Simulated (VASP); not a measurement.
Write the native input for VASP 6.6.1 that does the following.

- Task: single point
- Functional: PBEsol
- Potentials or basis: VASP PAW PBE potentials, release 64 (Li_sv, Au)
- Cutoff: 520 eV
- k mesh: 12 × 12 × 12
- Occupations: gaussian, width 0.1 eV
- Spin: no spin polarisation
- Dipole correction: no
- Further INCAR settings: ALGO = Normal; EDIFF = 1e-07; NBANDS = 18

The structure of Li3Au lies in POSCAR:

```
Li3Au
1.0
    0.0000000000      3.1091867082      3.1091867082
    3.1091867082      0.0000000000      3.1091867082
    3.1091867082      3.1091867082      0.0000000000
Li Au
3 1
Direct
    0.2500000000      0.2500000000      0.2500000000
    0.7500000000      0.7500000000      0.7500000000
    0.5000000000      0.5000000000      0.5000000000
    0.0000000000      0.0000000000      0.0000000000
```

These files were run (other wordings do the same):

INCAR

```
SYSTEM = Li3Au
PREC = Accurate
ENCUT = 520
EDIFF = 1E-7
ISMEAR = 0
SIGMA = 0.1
LREAL = .FALSE.
LASPH = .TRUE.
NELM = 80
ALGO = Normal
ISIF = 2
LWAVE = .FALSE.
LCHARG = .FALSE.
GGA = PS
NBANDS = 18
```

KPOINTS

```
regular mesh
0
G
  12 12 12
  0 0 0
```

Potentials or basis: VASP PAW PBE potentials, release 64 (Li_sv, Au).

The run is started by

```console
$ cat potpaw_PBE.64/Li_sv/POTCAR potpaw_PBE.64/Au/POTCAR > POTCAR
$ mpirun -np 1 vasp_std > vasp.out
```

It gave:

- Band gap on the k mesh: zero (bands 10 and 11 overlap by 4.71 eV)

Caveat: spin-orbit coupling is left out, which moves the levels of the heavy elements.

Wall time 110 s on 1 thread of Intel Xeon 8259CL (shared host), peak memory 0.24 GiB.
